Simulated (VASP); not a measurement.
# Ti2AlC (P6_3/mmc) in VASP: a series of runs, part 2 of 2

VASP 6.6.1.

## (3) Single point, r2SCAN (biaxial strain in the a-b plane: +1.5 %, then relaxed in part)

Contents of POSCAR:

```
Ti2AlC
1.0
    3.1005631518      0.0000000000      0.0000000000
   -1.5502815759      2.6851664555      0.0000000000
    0.0000000000      0.0000000000     13.6325036746
Ti Al C
4 2 2
Direct
    0.3333333333      0.6666666667      0.0831486406
    0.6666666667      0.3333333333      0.5831486406
    0.6666666667      0.3333333333      0.9168513594
    0.3333333333      0.6666666667      0.4168513594
    0.3333333333      0.6666666667      0.7500000000
    0.6666666667      0.3333333333      0.2500000000
    0.0000000000      0.0000000000      0.0000000000
    0.0000000000      0.0000000000      0.5000000000
```

Contents of INCAR.step1:

```
SYSTEM = Ti2AlC
  ALGO = Normal
  EDIFF = 1E-4
  ENCUT = 520
  GGA = PE
  ISMEAR = 0
  LASPH = .TRUE.
  LCHARG = .FALSE.
  LREAL = .FALSE.
  LWAVE = .TRUE.
  NBANDS = 41
  NELM = 80
  PREC = Accurate
  SIGMA = 0.1
```

Contents of INCAR.step2:

```
SYSTEM = Ti2AlC
  ALGO = Normal
  EDIFF = 1E-7
  ENCUT = 520
  ISIF = 2
  ISMEAR = 0
  ISTART = 1
  LASPH = .TRUE.
  LCHARG = .FALSE.
  LMIXTAU = .TRUE.
  LREAL = .FALSE.
  LWAVE = .FALSE.
  METAGGA = R2SCAN
  NBANDS = 41
  NELM = 80
  PREC = Accurate
  SIGMA = 0.1
```

Contents of KPOINTS:

```
k-points
0
G
  12 12 4
  0 0 0
```

Potentials or basis: VASP PAW PBE potentials, release 64 (Ti_sv, Al, C).

Started as:

```sh
cat potpaw_PBE.64/Ti_sv/POTCAR potpaw_PBE.64/Al/POTCAR potpaw_PBE.64/C/POTCAR > POTCAR
cp INCAR.step1 INCAR
mpirun -np 1 vasp_std > vasp.out
cp INCAR.step2 INCAR
mpirun -np 1 vasp_std > vasp.out
```

OUTCAR:

```text
SYSTEM = Ti2AlC
   EDIFF = 1E-7
   ENCUT = 520
   ISIF = 2
   ISMEAR = 0
   ISTART = 1
   LASPH = .TRUE.
   LREAL = .FALSE.
   METAGGA = R2SCAN
   NELM = 80
   PREC = Accurate

 ion  position               nearest neighbor table
   1  0.333  0.667  0.083-   7 2.12   7 2.12   7 2.12   3 2.89   3 2.89   3 2.89   6 2.89   6 2.89
                             6 2.89
   2  0.667  0.333  0.583-   8 2.12   8 2.12   8 2.12   4 2.89   4 2.89   4 2.89   5 2.89   5 2.89
                             5 2.89
   3  0.667  0.333  0.917-   7 2.12   7 2.12   7 2.12   1 2.89   1 2.89   1 2.89   5 2.89   5 2.89
                             5 2.89
   4  0.333  0.667  0.417-   8 2.12   8 2.12   8 2.12   2 2.89   2 2.89   2 2.89   6 2.89   6 2.89
                             6 2.89
   5  0.333  0.667  0.750-   2 2.89   3 2.89   2 2.89   3 2.89   2 2.89   3 2.89
   6  0.667  0.333  0.250-   1 2.89   4 2.89   1 2.89   4 2.89   1 2.89   4 2.89
   7  0.000  0.000  0.000-   1 2.12   3 2.12   3 2.12   1 2.12   3 2.12   1 2.12
   8  0.000  0.000  0.500-   2 2.12   4 2.12   2 2.12   4 2.12   2 2.12   4 2.12

  LATTYP: Found a hexagonal cell.
 ALAT       =     3.1005631518
 C/A-ratio  =     4.3967831027

  Lattice vectors:

 A1 = (   3.1005631518,   0.0000000000,   0.0000000000)
 A2 = (  -1.5502815759,   2.6851664555,   0.0000000000)
 A3 = (   0.0000000000,   0.0000000000,  13.6325036746)

Analysis of symmetry for initial positions (statically):
=====================================================================
 Subroutine PRICEL returns:
 Original cell was already a primitive cell.

 Routine SETGRP: Setting up the symmetry group for a
 hexagonal supercell.

 Subroutine GETGRP returns: Found 24 space group operations
 (whereof 12 operations were pure point group operations)
 out of a pool of 24 trial point group operations.

The static configuration has the point symmetry D_3d.
 The point group associated with its full space group is D_6h.

Analysis of symmetry for dynamics (positions and initial velocities):
[... 148 lines left out ...]
   LORBIT       =      0    0 simple, 1 ext, 2 COOP (PROOUT), +10 PAW based schemes
   METAGGA = R2SCAN    functional components
   LHFCALC =     F    Hartree Fock is set to
   AEXX    =    0.0000 exact exchange contribution
   IVDW    =     0    specifies the selected vdW correction
   LEPSILON=     F    determine dielectric tensor
   LRPA    =     F    only Hartree local field effects (RPA)
 non-spin polarized calculation
 Gauss-broadening in eV      SIGMA  =   0.10
  energy-cutoff  :      520.00
  volume of cell :      113.50
 maximum number of plane-waves:      3080
 NGX is ok and might be reduce to    24
   NGX = 11   NGY = 11   NGZ = 51

 number of electron      61.9999989 magnetization

 Free energy of the ion-electron system (eV)
  ---------------------------------------------------
  ext. energy  EPLUGINS =         0.00000000
  ---------------------------------------------------
  free energy    TOTEN  =       -91.47260264 eV

  energy without entropy =      -91.45884977  energy(sigma->0) =      -91.46572621

 E-fermi :   7.8630     XC(G=0): -12.1284

 val. band max:        7.8177570379   @ k =   0.1667   0.0833   0.0000
 cond. band min:       7.8642573311   @ k =   0.2500   0.2500   0.0000
 fundamental gap:      0.0465002933
 Fermi energy:         7.8630332347

 k-point     1 :       0.0000    0.0000    0.0000
  band No.  band energies     occupation
      1     -51.1546      2.00000
      2     -51.1546      2.00000
      3     -51.0801      2.00000
      4     -51.0800      2.00000
      5     -26.6301      2.00000
      6     -26.6276      2.00000
[... 1045 lines left out ...]
     40      10.7771      0.00000
     41      10.8859      0.00000

 [... further k-points ...]

------------------------ aborting loop because EDIFF is reached ----------------------------------------

  FORCE on cell =-STRESS in cart. coord.  units (eV):
  Direction    XX          YY          ZZ          XY          YZ          ZX
  --------------------------------------------------------------------------------------
  -------------------------------------------------------------------------------------
  Total       -3.2916146     -3.2916146      0.2577063      0.0000000      0.0000000      0.0000000
  in kB      -46.4656631    -46.4656631      3.6378789      0.0000000      0.0000000      0.0000000
  external PRESSURE =     -29.7644824 kB  Pullay stress =       0.0000000 kB

 VOLUME and BASIS-vectors are now :
 -----------------------------------------------------------------------------
  energy-cutoff  :      520.00
  volume of cell :      113.50
      direct lattice vectors                 reciprocal lattice vectors
     3.100563152  0.000000000  0.000000000     0.322522055  0.186208195  0.000000000
    -1.550281576  2.685166456  0.000000000     0.000000000  0.372416391  0.000000000
     0.000000000  0.000000000 13.632503675     0.000000000  0.000000000  0.073354097

 POSITION                                       TOTAL-FORCE (eV/Angst)
 -----------------------------------------------------------------------------------
     -0.00000      1.79011      1.13352         0.000000      0.000000      0.093876
      1.55028      0.89506      7.94978         0.000000      0.000000      0.093876
      1.55028      0.89506     12.49898         0.000000      0.000000     -0.093876
     -0.00000      1.79011      5.68273         0.000000      0.000000     -0.093876
     -0.00000      1.79011     10.22438        -0.000000      0.000000      0.000000
      1.55028      0.89506      3.40813        -0.000000     -0.000000      0.000000
      0.00000      0.00000      0.00000         0.000000      0.000000      0.000000
      0.00000      0.00000      6.81625         0.000000      0.000000      0.000000
 -----------------------------------------------------------------------------------
    total drift:                               -0.000000      0.000000     -0.000000

  FREE ENERGIE OF THE ION-ELECTRON SYSTEM (eV)
  ---------------------------------------------------
  free  energy   TOTEN  =       -91.4726026380 eV

  energy  without entropy=      -91.4588497736  energy(sigma->0) =      -91.46572621
```

It took 15 min on 1 thread of Intel Xeon Platinum 8488C (Sapphire Rapids), shared host; peak memory 0.4 GiB.

Results:

```yaml
Free_energy: -91.4726 eV
Pressure: -3.0 GPa
Largest_force: 0.094 eV/Å
Band_gap_on_the_k_mesh: zero (band 31 reaches 8.87 eV, above the bottom of band 32 at 6.94 eV)
```

Forces in eV/Å, atoms in the order of the input:
```
Ti   0.000  0.000  0.094
Ti   0.000  0.000  0.094
Ti   0.000  0.000 -0.094
Ti   0.000  0.000 -0.094
Al   0.000  0.000  0.000
Al   0.000  0.000  0.000
C    0.000  0.000  0.000
C    0.000  0.000  0.000
```

Stress tensor (GPa, compression positive):
```
-4.65  0.00  0.00
 0.00 -4.65  0.00
 0.00  0.00  0.36
```

Caveat: the cell differs from its parent crystal (biaxial strain in the a-b plane: +1.5 %, then relaxed in part); the PAW data sets were made with another functional, which shifts forces and pressure a little.

## (4) Single point, r2SCAN

This run uses another cell than the first one, of 13.86 Å³/atom, 0.979 times its volume.

Contents of POSCAR:

```
Ti2AlC
1.0
    3.0547420214      0.0000000000      0.0000000000
   -1.5273710107      2.6454841926      0.0000000000
    0.0000000000      0.0000000000     13.7182337041
Ti Al C
4 2 2
Direct
    0.3333333333      0.6666666667      0.0834562196
    0.6666666667      0.3333333333      0.5834562196
    0.6666666667      0.3333333333      0.9165437804
    0.3333333333      0.6666666667      0.4165437804
    0.3333333333      0.6666666667      0.7500000000
    0.6666666667      0.3333333333      0.2500000000
    0.0000000000      0.0000000000      0.0000000000
    0.0000000000      0.0000000000      0.5000000000
```

Contents of INCAR.step1:

```
PREC     = Accurate       # precision mode
ENCUT    = 520            # plane-wave cutoff, eV
ISMEAR   = 0              # smearing method
SIGMA    = 0.15           # smearing width, eV
LREAL    = F              # projectors in reciprocal space
LASPH    = T              # aspherical terms in the spheres
NELM     = 60             # most SCF steps
NBANDS   = 41             # bands
GGA      = PE             # functional
ALGO     = Normal         # electronic algorithm
EDIFF    = 1E-4           # SCF threshold, eV
LWAVE    = T              # write WAVECAR
LCHARG   = F              # write CHGCAR
```

Contents of INCAR.step2:

```
PREC     = Accurate       # precision mode
ENCUT    = 520            # plane-wave cutoff, eV
EDIFF    = 1E-7           # SCF threshold, eV
ISMEAR   = 0              # smearing method
SIGMA    = 0.15           # smearing width, eV
LREAL    = F              # projectors in reciprocal space
LASPH    = T              # aspherical terms in the spheres
NELM     = 60             # most SCF steps
ALGO     = Normal         # electronic algorithm
ISIF     = 2              # what is computed and relaxed
LWAVE    = F              # write WAVECAR
LCHARG   = T              # write CHGCAR
METAGGA  = R2SCAN         # meta-GGA
LMIXTAU  = T            
LELF     = T              # ELF
LVHAR    = T            
NBANDS   = 41             # bands
ISTART   = 1
```

Contents of KPOINTS:

```
Automatic mesh
0
Gamma
  12 12 4
```

Started as:

```sh
cat potpaw_PBE.64/Ti_sv/POTCAR potpaw_PBE.64/Al/POTCAR potpaw_PBE.64/C/POTCAR > POTCAR
cp INCAR.step1 INCAR
mpirun -np 1 vasp_std > vasp.out
cp INCAR.step2 INCAR
mpirun -np 1 vasp_std > vasp.out
```

Run time: 51 min. Hardware: 1 thread of Oxide Virtual Turin-like, shared host; peak memory 0.36 GiB.

Results (log left out):

| Quantity | Value |
| --- | --- |
| Free energy | -91.5276 eV |
| Pressure | 0.5 GPa |
| Largest force | 0.118 eV/Å |
| Band gap on the k mesh | zero (band 31 reaches 9.19 eV, above the bottom of band 32 at 7.16 eV) |

Forces on the atoms (eV/Å):
```
Ti   0.000  0.000  0.118
Ti   0.000  0.000  0.118
Ti   0.000  0.000 -0.118
Ti   0.000  0.000 -0.118
Al   0.000  0.000  0.000
Al   0.000  0.000  0.000
C    0.000  0.000  0.000
C    0.000  0.000  0.000
```

Stress tensor (GPa, compression positive):
```
0.54 0.00 0.00
0.00 0.54 0.00
0.00 0.00 0.42
```

Levels at points of the mesh, in eV from the Fermi level:
```
           k point  band 30  band 31  band 32  band 33  band 34  band 35
(0.00, 0.00, 0.00)     0.82     1.05     1.05     1.07     1.07     1.87
(0.50, 0.00, 0.00)    -1.28    -0.89    -0.88     1.72     2.22     2.30
(0.00, 0.00, 0.50)     0.66     1.06     1.06     1.06     1.06     1.89
(0.50, 0.00, 0.50)    -1.29    -0.88    -0.88     1.98     1.98     2.40
```

Caveat: the PAW data sets were made with another functional, which shifts forces and pressure a little.

## (5) Summary

```csv
cell,smearing,gap on the mesh (eV),pressure (GPa),largest force (eV/Å)
"a = 3.101, b = 3.101, c = 13.595 Å, angles 90.0, 90.0, 120.0°, 8 atoms",gaussian 0.1 eV,none,-2.7,0.04
"a = 3.101, b = 3.101, c = 13.633 Å, angles 90.0, 90.0, 120.0°, 8 atoms",gaussian 0.1 eV,none,-3.0,0.09
"a = 3.055, b = 3.055, c = 13.718 Å, angles 90.0, 90.0, 120.0°, 8 atoms",gaussian 0.15 eV,none,0.5,0.12
```

Alike in all rows: task single point; level r2SCAN; potentials or basis VASP PAW PBE potentials, release 64 (Ti_sv, Al, C); no spin polarisation; k mesh 12 × 12 × 4; cutoff (eV) 520.

Caveats: the PAW data sets were made with another functional, which shifts forces and pressure a little.

Total energies depend on the potentials used, so only differences within one code and one set of settings carry meaning.
